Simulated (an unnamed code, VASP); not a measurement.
## SnSe: VASP beside the unnamed code

One calculation is typed for both programs; each brings its own data sets. How far apart do they land? The cell is taken from a series of runs on this material, whose earlier steps may have relaxed, scaled, displaced or heated it; both programs get it as it stands.

Main program and level: unnamed code; plane waves, with VASP 6.6.1 beside it; LDA.

### Step 1. Starting point

Symmetry: P4/nmm, No. 129, tetragonal system. The conventional cell has a = 4.190 Å, b = 4.190 Å, c = 10.978 Å, α = 90.00°, β = 90.00°, γ = 90.00°. Sn has 5 Se at 2.68 to 2.96 Å nearest. Nearest to Se lie 5 Sn at 2.68 to 2.96 Å. Farther neighbours and most contacts between anions are not listed.

As a file:

```cif
data_structure
_symmetry_space_group_name_H-M 'P4/nmm:1'
_symmetry_Int_Tables_number 129
_cell_length_a 4.1900
_cell_length_b 4.1900
_cell_length_c 10.9784
_cell_angle_alpha 90.000
_cell_angle_beta 90.000
_cell_angle_gamma 90.000
_cell_volume 192.73
loop_
_atom_site_label
_atom_site_type_symbol
_atom_site_symmetry_multiplicity
_atom_site_Wyckoff_symbol
_atom_site_fract_x
_atom_site_fract_y
_atom_site_fract_z
_atom_site_occupancy
Sn1 Sn 2 c 0.50000 0.00000 0.37815 1
Se1 Se 2 c 0.50000 0.00000 0.62183 1
```

### Step 2. VASP: zone-centre phonons, LDA

Second derivatives magnify differences that forces hide, and they need a tight electronic threshold.

Lines of VASP's logs that name or quote its potential files are left out.

The input, INCAR:

```
SYSTEM = SnSe
PREC = Accurate
ENCUT = 500
EDIFF = 1E-08
NELM = 120
ISMEAR = -1
SIGMA = 0.05
LREAL = .FALSE.
ALGO = Normal
GGA = PW92
NBANDS = 26
LORBIT = 11
LWAVE = .FALSE.
LCHARG = .FALSE.
ISIF = 2
IBRION = 8
LASPH = .TRUE.
GGA_COMPAT = .FALSE.
EFERMI = MIDGAP
KPAR = 2
```

The input, POSCAR:

```
SnSe
1.0
    4.1899621398      0.0000000000      0.0000000000
    0.0000000000      4.1899621398      0.0000000000
    0.0000000000      0.0000000000     10.9783645910
Sn Se
2 2
Direct
    0.5000000000      0.0000000000      0.3781479684
    0.0000000000      0.5000000000      0.6218520316
    0.5000000000      0.0000000000      0.6218269140
    0.0000000000      0.5000000000      0.3781730860
```

The input, KPOINTS:

```
Automatic mesh
0
Gamma
8 8 4
0 0 0
```

The projector-augmented-wave data sets are Sn_d and Se (LDA family, release 64).

On the command line:

```
> mpirun -np 2 vasp_std
```

Numbers of over 12 decimals in the logs are rounded to 6 here.

Log:

```text
[banner, memory and clock lines left out]
running    2 mpi-ranks, on    1 nodes
 distrk:  each k-point on    1 cores,    2 groups
 distr:  one band on    1 cores,    1 groups

 POSCAR found type information on POSCAR SnSe
 POSCAR found :  2 types and       4 ions
|                                                                             |
|               ----> ADVICE to this user running VASP <----                  |
|                                                                             |
|     You enforced a specific xc type in the INCAR file but a different       |
|     [... a line on the potential file left out ...]
|     I HOPE YOU KNOW WHAT YOU ARE DOING!                                     |
|                                                                             |

 LDA part: xc-table for (Slater(with rela. corr.)+PW92), standard interpolation
 POSCAR, INCAR and KPOINTS ok, starting setup
 FFT: planning ... GRIDC
 FFT: planning ... GRID_SOFT
 FFT: planning ... GRID
 WAVECAR not read
 entering main loop
       N       E                     dE             d eps       ncg     rms          rms(c)
DAV:   1     0.339329227286E+03    0.33933E+03   -0.18608E+04  2452   0.155E+03
DAV:   2     0.268103198697E+02   -0.31252E+03   -0.30684E+03  2564   0.379E+02
DAV:   3    -0.168317165050E+02   -0.43642E+02   -0.42785E+02  2928   0.152E+02
DAV:   4    -0.188902454850E+02   -0.20585E+01   -0.20511E+01  2756   0.347E+01
DAV:   5    -0.189475069248E+02   -0.57261E-01   -0.57209E-01  3224   0.612E+00    0.501E+00
DAV:   6    -0.185182638734E+02    0.42924E+00   -0.94888E-01  3052   0.540E+00    0.313E+00
DAV:   7    -0.184801970513E+02    0.38067E-01   -0.28993E-01  3194   0.219E+00    0.107E+00
DAV:   8    -0.184676912961E+02    0.12506E-01   -0.35234E-02  2912   0.123E+00    0.252E-01
DAV:   9    -0.184642815291E+02    0.34098E-02   -0.58834E-03  2888   0.445E-01    0.116E-01
DAV:  10    -0.184642753153E+02    0.62138E-05   -0.27045E-03  2596   0.209E-01    0.723E-02
DAV:  11    -0.184652706680E+02   -0.99535E-03   -0.11413E-03  2984   0.119E-01    0.602E-02
DAV:  12    -0.184664868724E+02   -0.12162E-02   -0.50296E-04  2864   0.815E-02    0.230E-02
DAV:  13    -0.184665895398E+02   -0.10267E-03   -0.37121E-05  2912   0.315E-02    0.158E-02
DAV:  14    -0.184666565871E+02   -0.67047E-04   -0.22184E-05  2858   0.151E-02    0.372E-03
DAV:  15    -0.184666593357E+02   -0.27487E-05   -0.13065E-06  3086   0.683E-03    0.136E-03
DAV:  16    -0.184666614387E+02   -0.21030E-05   -0.51378E-07  2304   0.223E-03    0.128E-03
DAV:  17    -0.184666616218E+02   -0.18310E-06   -0.12389E-07  2586   0.169E-03    0.258E-04
DAV:  18    -0.184666616358E+02   -0.14013E-07   -0.20165E-08  2372   0.622E-04    0.182E-04
DAV:  19    -0.184666616364E+02   -0.58390E-09   -0.17459E-09  1878   0.246E-04
   1 F= -.18466662E+02 E0= -.18466649E+02  d E =-.243104E-04
 Linear response reoptimize wavefunctions to high precision
DAV:   1    -0.184666616367E+02   -0.26284E-09   -0.28786E-10  1778   0.134E-04
DAV:   2    -0.184666616366E+02    0.61846E-10   -0.57260E-11  1416   0.636E-05
 Linear response DOF=           4
 Linear response progress:
  Degree of freedom:   1/  4
       N       E                     dE             d eps       ncg     rms          rms(c)
RMM:   1    -0.216999466704E+00   -0.21700E+00    0.42747E-01  5821   0.979E+00
RMM:   2    -0.222704672912E+00   -0.57052E-02   -0.15837E-02  8293   0.833E-01    0.664E-02
RMM:   3    -0.222607665891E+00    0.97007E-04   -0.13220E-03  8932   0.239E-01    0.325E-02
RMM:   4    -0.222403484208E+00    0.20418E-03   -0.12906E-04  8923   0.754E-02    0.134E-02
RMM:   5    -0.222342189318E+00    0.61295E-04   -0.17706E-05  9079   0.272E-02    0.386E-03
RMM:   6    -0.222341595998E+00    0.59332E-06   -0.30700E-06  9460   0.946E-03    0.153E-03
RMM:   7    -0.222347907404E+00   -0.63114E-05   -0.13261E-06  9415   0.389E-03    0.680E-04
RMM:   8    -0.222346135398E+00    0.17720E-05   -0.69785E-07  9155   0.159E-03    0.824E-05
RMM:   9    -0.222346546899E+00   -0.41150E-06    0.11540E-07  9513   0.648E-04    0.246E-05
RMM:  10    -0.222346766089E+00   -0.21919E-06    0.19213E-07  9480   0.305E-04    0.141E-05
RMM:  11    -0.222346899359E+00   -0.13327E-06    0.12022E-07  9752   0.161E-04    0.699E-06
RMM:  12    -0.222346934765E+00   -0.35406E-07    0.46196E-08  9731   0.945E-05    0.293E-06
RMM:  13    -0.222346960012E+00   -0.25247E-07    0.75240E-08  9756   0.626E-05    0.987E-07
RMM:  14    -0.222346969322E+00   -0.93105E-08   -0.21602E-09  9782   0.450E-05    0.368E-07
 first order change of Fermi-energy   0.35679E-06
 force on displaced ion       1 direction 1 :  -0.612   0.000   0.000
 Linear response progress:
  Degree of freedom:   2/  4
       N       E                     dE             d eps       ncg     rms          rms(c)
RMM:   1    -0.231031668049E+00   -0.23103E+00    0.36286E-01  2920   0.929E+00
RMM:   2    -0.236724930919E+00   -0.56933E-02   -0.19749E-02  4102   0.101E+00    0.898E-02
RMM:   3    -0.236763325715E+00   -0.38395E-04   -0.22769E-03  4529   0.300E-01    0.445E-02
RMM:   4    -0.236631014484E+00    0.13231E-03   -0.28715E-04  4713   0.983E-02    0.210E-02
RMM:   5    -0.236606317552E+00    0.24697E-04   -0.31130E-05  4428   0.345E-02    0.568E-03
RMM:   6    -0.236611870428E+00   -0.55529E-05   -0.18501E-05  4704   0.140E-02    0.293E-03
RMM:   7    -0.236624576399E+00   -0.12706E-04   -0.87389E-06  4348   0.610E-03    0.848E-04
RMM:   8    -0.236627798614E+00   -0.32222E-05   -0.86137E-06  4204   0.347E-03    0.567E-04
RMM:   9    -0.236628379037E+00   -0.58042E-06    0.11553E-07  4179   0.207E-03    0.264E-04
RMM:  10    -0.236631052542E+00   -0.26735E-05   -0.12270E-06  4479   0.110E-03    0.145E-04
RMM:  11    -0.236631865631E+00   -0.81309E-06   -0.88420E-07  4352   0.557E-04    0.772E-05
RMM:  12    -0.236631998994E+00   -0.13336E-06   -0.67113E-07  4557   0.308E-04    0.672E-05
RMM:  13    -0.236632066467E+00   -0.67473E-07    0.19592E-08  4436   0.170E-04    0.205E-05
RMM:  14    -0.236632065391E+00    0.10757E-08   -0.12625E-07  4752   0.108E-04    0.120E-05
RMM:  15    -0.236632081164E+00   -0.15773E-07   -0.68430E-08  4405   0.756E-05    0.541E-06
RMM:  16    -0.236632086904E+00   -0.57401E-08   -0.77259E-08  4627   0.561E-05    0.322E-06
 first order change of Fermi-energy  -0.61415E-01
 force on displaced ion       1 direction 3 :   0.000   0.000  -6.496
 Linear response progress:
  Degree of freedom:   3/  4
       N       E                     dE             d eps       ncg     rms          rms(c)
RMM:   1    -0.863085955777E-01   -0.86309E-01    0.86013E-02  9469   0.110E+00
RMM:   2    -0.851694961433E-01    0.11391E-02   -0.29596E-03  7640   0.229E-01    0.693E-02
RMM:   3    -0.853790238821E-01   -0.20953E-03   -0.23332E-04  8719   0.717E-02    0.348E-02
RMM:   4    -0.856236538356E-01   -0.24463E-03   -0.46746E-05  8768   0.341E-02    0.779E-03
RMM:   5    -0.856755420286E-01   -0.51888E-04   -0.34258E-06  9167   0.107E-02    0.404E-03
RMM:   6    -0.856613685384E-01    0.14173E-04   -0.10770E-07  8994   0.357E-03    0.132E-03
RMM:   7    -0.856620738488E-01   -0.70531E-06   -0.53697E-08  9081   0.109E-03    0.351E-04
RMM:   8    -0.856610715551E-01    0.10023E-05   -0.20048E-08  9339   0.380E-04    0.151E-04
RMM:   9    -0.856608230727E-01    0.24848E-06   -0.41002E-09  8910   0.164E-04    0.389E-05
RMM:  10    -0.856605995919E-01    0.22348E-06    0.15095E-07  9265   0.723E-05    0.238E-05
RMM:  11    -0.856606591527E-01   -0.59561E-07   -0.20538E-07  9322   0.411E-05    0.686E-06
RMM:  12    -0.856606721978E-01   -0.13045E-07   -0.46540E-09  9601   0.262E-05    0.149E-06
RMM:  13    -0.856606755512E-01   -0.33534E-08   -0.85079E-10  7425   0.213E-05    0.247E-07
 first order change of Fermi-energy   0.27285E-04
 force on displaced ion       3 direction 1 :  -1.610   0.000   0.002
 Linear response progress:
  Degree of freedom:   4/  4
       N       E                     dE             d eps       ncg     rms          rms(c)
RMM:   1    -0.102808745158E+00   -0.10281E+00    0.89764E-02  4638   0.127E+00
RMM:   2    -0.101752460730E+00    0.10563E-02   -0.35563E-03  3721   0.297E-01    0.852E-02
RMM:   3    -0.101723160706E+00    0.29300E-04   -0.55045E-04  3945   0.125E-01    0.391E-02
RMM:   4    -0.101775936072E+00   -0.52775E-04   -0.43147E-05  4074   0.626E-02    0.125E-02
RMM:   5    -0.101789548969E+00   -0.13613E-04    0.57692E-05  4240   0.303E-02    0.603E-03
RMM:   6    -0.101789849673E+00   -0.30070E-06    0.13544E-05  4419   0.135E-02    0.354E-03
RMM:   7    -0.101786048554E+00    0.38011E-05   -0.15694E-06  4183   0.414E-03    0.831E-04
RMM:   8    -0.101785242338E+00    0.80622E-06    0.34948E-06  4164   0.172E-03    0.426E-04
RMM:   9    -0.101784044587E+00    0.11978E-05    0.22953E-07  4143   0.124E-03    0.369E-04
RMM:  10    -0.101784120363E+00   -0.75777E-07    0.45716E-07  4228   0.474E-04    0.833E-05
RMM:  11    -0.101784059183E+00    0.61180E-07    0.17668E-07  4563   0.217E-04    0.378E-05
RMM:  12    -0.101784090689E+00   -0.31505E-07   -0.14039E-08  4389   0.986E-05    0.161E-05
RMM:  13    -0.101784079153E+00    0.11536E-07    0.14469E-07  4503   0.586E-05    0.411E-06
RMM:  14    -0.101784076124E+00    0.30295E-08    0.84908E-08  4752   0.349E-05    0.246E-06
 first order change of Fermi-energy   0.44045E+00
 force on displaced ion       3 direction 3 :   0.000   0.000  -6.041
 Linear response finished
```

OUTCAR, selected parts (step 2):

```text
ion  position               nearest neighbor table
   1  0.500  0.000  0.378-   3 2.68   4 2.96   4 2.96   4 2.96   4 2.96
   2  0.000  0.500  0.622-   4 2.68   3 2.96   3 2.96   3 2.96   3 2.96
   3  0.500  0.000  0.622-   1 2.68   2 2.96   2 2.96   2 2.96   2 2.96
   4  0.000  0.500  0.378-   2 2.68   1 2.96   1 2.96   1 2.96   1 2.96

  LATTYP: Found a simple tetragonal cell.
 ALAT       =     4.1899621398
 C/A-ratio  =     2.6201584226

 Subroutine GETGRP returns: Found 16 space group operations
 (whereof  8 operations were pure point group operations)

The static configuration has the point symmetry D_2d.
 The point group associated with its full space group is D_4h.

 Found     45 irreducible k-points:

   k-points           NKPTS =     45   k-points in BZ     NKDIM =     45   number of bands    NBANDS=     26

   dimension x,y,z NGX =    32 NGY =   32 NGZ =   80
   dimension x,y,z NGXF=    64 NGYF=   64 NGZF=  160

   ENCUT  =  500.0 eV  36.75 Ry    6.06 a.u.   7.64  7.64 20.02*2*pi/ulx,y,z

   NELECT =      40.0000    total number of electrons

 k-points in reciprocal lattice and weights: Automatic mesh
   0.00000000  0.00000000  0.00000000       0.004
   0.12500000  0.00000000  0.00000000       0.016
   0.25000000  0.00000000  0.00000000       0.016
   0.37500000  0.00000000  0.00000000       0.016
   0.50000000  0.00000000  0.00000000       0.008
   0.12500000  0.12500000  0.00000000       0.016
   0.25000000  0.12500000  0.00000000       0.031
   0.37500000  0.12500000  0.00000000       0.031
   0.50000000  0.12500000  0.00000000       0.016
[...]
0.50000000  0.37500000  0.50000000       0.016
   0.50000000  0.50000000  0.50000000       0.004

 average (electrostatic) potential at core
       1-105.5962       2-105.5962       3 -63.2207       4 -63.2207

  Total        0.1509239      0.1509239      0.0871060      0.0000000      0.0000000      0.0000000
  in kB        1.2546160      1.2546160      0.7241039      0.0000000      0.0000000      0.0000000
  external PRESSURE =       1.0777786 kB  Pullay stress =       0.0000000 kB

  energy-cutoff  :      500.00
  volume of cell :      192.73
      direct lattice vectors                 reciprocal lattice vectors
     4.189962140  0.000000000  0.000000000     0.238665641  0.000000000  0.000000000
     0.000000000  4.189962140  0.000000000     0.000000000  0.238665641  0.000000000
     0.000000000  0.000000000 10.978364591     0.000000000  0.000000000  0.091088248

 POSITION                                       TOTAL-FORCE (eV/Angst)
 -----------------------------------------------------------------------------------
      2.09498      0.00000      4.15145         0.000000      0.000000     -0.032029
      0.00000      2.09498      6.82692        -0.000000     -0.000000      0.032029
      2.09498      0.00000      6.82664         0.000000      0.000000      0.009586
      0.00000      2.09498      4.15172        -0.000000      0.000000     -0.009586
 -----------------------------------------------------------------------------------
    total drift:                                0.000000      0.000000     -0.000000

 Eigenvectors and eigenvalues of the dynamical matrix
 ----------------------------------------------------

   1 f  =    5.916428 THz    37.174016 2PiTHz  197.350807 cm-1    24.468371 meV
             X         Y         Z           dx          dy          dz
      2.094981  0.000000  4.151446    -0.000000    0.000000   -0.447146
      0.000000  2.094981  6.826918     0.000000   -0.000000   -0.447146
      2.094981  0.000000  6.826643    -0.000000    0.000000    0.547778
      0.000000  2.094981  4.151722     0.000000   -0.000000    0.547778

   2 f  =    5.088858 THz    31.974237 2PiTHz  169.746030 cm-1    21.045816 meV
             X         Y         Z           dx          dy          dz
      2.094981  0.000000  4.151446    -0.000000    0.000000   -0.458052
      0.000000  2.094981  6.826918     0.000000   -0.000000    0.458052
      2.094981  0.000000  6.826643    -0.000000    0.000000    0.538691
      0.000000  2.094981  4.151722     0.000000   -0.000000   -0.538691

   3 f  =    3.195404 THz    20.077316 2PiTHz  106.587209 cm-1    13.215124 meV
             X         Y         Z           dx          dy          dz
      2.094981  0.000000  4.151446    -0.105123   -0.159967   -0.000000
      0.000000  2.094981  6.826918     0.105123    0.159967    0.000000
      2.094981  0.000000  6.826643    -0.373835   -0.568865   -0.000000
      0.000000  2.094981  4.151722     0.373835    0.568865    0.000000

   4 f  =    3.195404 THz    20.077316 2PiTHz  106.587209 cm-1    13.215124 meV
             X         Y         Z           dx          dy          dz
      2.094981  0.000000  4.151446     0.159967   -0.105123   -0.000000
      0.000000  2.094981  6.826918    -0.159967    0.105123    0.000000
      2.094981  0.000000  6.826643     0.568865   -0.373835    0.000000
      0.000000  2.094981  4.151722    -0.568865    0.373835   -0.000000

   5 f  =    1.802426 THz    11.324979 2PiTHz   60.122474 cm-1     7.454233 meV
             X         Y         Z           dx          dy          dz
      2.094981  0.000000  4.151446     0.000000   -0.000000   -0.538691
      0.000000  2.094981  6.826918    -0.000000    0.000000    0.538691
      2.094981  0.000000  6.826643     0.000000   -0.000000   -0.458052
      0.000000  2.094981  4.151722    -0.000000   -0.000000    0.458052

   6 f  =    1.319261 THz     8.289160 2PiTHz   44.005803 cm-1     5.456022 meV
             X         Y         Z           dx          dy          dz
      2.094981  0.000000  4.151446    -0.675103    0.087151   -0.000000
      0.000000  2.094981  6.826918     0.675103   -0.087151   -0.000000
      2.094981  0.000000  6.826643     0.189841   -0.024507   -0.000000
      0.000000  2.094981  4.151722    -0.189841    0.024507   -0.000000

   7 f  =    1.319261 THz     8.289160 2PiTHz   44.005803 cm-1     5.456022 meV
             X         Y         Z           dx          dy          dz
      2.094981  0.000000  4.151446    -0.087151   -0.675103    0.000000
      0.000000  2.094981  6.826918     0.087151    0.675103    0.000000
      2.094981  0.000000  6.826643     0.024507    0.189841    0.000000
      0.000000  2.094981  4.151722    -0.024507   -0.189841    0.000000

   8 f  =    0.735556 THz     4.621633 2PiTHz   24.535500 cm-1     3.042013 meV
             X         Y         Z           dx          dy          dz
      2.094981  0.000000  4.151446     0.371281    0.113596   -0.000000
      0.000000  2.094981  6.826918     0.371281    0.113596   -0.000000
      2.094981  0.000000  6.826643    -0.565112   -0.172900   -0.000000
      0.000000  2.094981  4.151722    -0.565112   -0.172900   -0.000000

   9 f  =    0.735556 THz     4.621633 2PiTHz   24.535500 cm-1     3.042013 meV
             X         Y         Z           dx          dy          dz
      2.094981  0.000000  4.151446    -0.113596    0.371281    0.000000
      0.000000  2.094981  6.826918    -0.113596    0.371281    0.000000
      2.094981  0.000000  6.826643     0.172900   -0.565112    0.000000
      0.000000  2.094981  4.151722     0.172900   -0.565112    0.000000

  10 f/i=    0.002571 THz     0.016151 2PiTHz    0.085745 cm-1     0.010631 meV
             X         Y         Z           dx          dy          dz
      2.094981  0.000000  4.151446     0.000000   -0.000000    0.547778
      0.000000  2.094981  6.826918     0.000000   -0.000000    0.547778
      2.094981  0.000000  6.826643     0.000000   -0.000000    0.447146
      0.000000  2.094981  4.151722     0.000000   -0.000000    0.447146

  11 f/i=    0.075941 THz     0.477150 2PiTHz    2.533110 cm-1     0.314066 meV
             X         Y         Z           dx          dy          dz
      2.094981  0.000000  4.151446     0.326527    0.492571   -0.000000
      0.000000  2.094981  6.826918     0.326527    0.492571   -0.000000
      2.094981  0.000000  6.826643     0.214529    0.323621   -0.000000
      0.000000  2.094981  4.151722     0.214529    0.323621   -0.000000

  12 f/i=    0.075941 THz     0.477150 2PiTHz    2.533110 cm-1     0.314066 meV
             X         Y         Z           dx          dy          dz
      2.094981  0.000000  4.151446    -0.492571    0.326527    0.000000
      0.000000  2.094981  6.826918    -0.492571    0.326527    0.000000
      2.094981  0.000000  6.826643    -0.323621    0.214529    0.000000
      0.000000  2.094981  4.151722    -0.323621    0.214529    0.000000

 ELASTIC MODULI CONTR FROM IONIC RELAXATION (kBar)
 Direction    XX          YY          ZZ          XY          YZ          ZX
 --------------------------------------------------------------------------------
 XX         -17.8397    -17.8397    -96.9407      0.0000      0.0000     -0.0000
 YY         -17.8397    -17.8397    -96.9407      0.0000      0.0000     -0.0000
 ZZ         -96.9407    -96.9407   -614.5719      0.0000      0.0000     -0.0000
 XY           0.0000      0.0000      0.0000      0.0000      0.0000      0.0000
 YZ           0.0000      0.0000      0.0000      0.0000    -74.3268      0.0000
 ZX          -0.0000     -0.0000     -0.0000      0.0000      0.0000    -72.6757
 --------------------------------------------------------------------------------
```

(Part 1 of 2 ends here.)

[Lines on the potential files, build, host, timing and source positions are cut from VASP's logs without a mark.]

[Logs are printed without paths, hosts, clocks, repeated set-up lines and the standing remarks that a program may print on its own settings, such as how far it seeks lower states.]

[Hosts, paths, dates, database ids (printed as entryN), source tags and the programs' standing remarks are cut or masked in the printed files.]

[VASP runs that did not converge can be left out without a line of their own.]
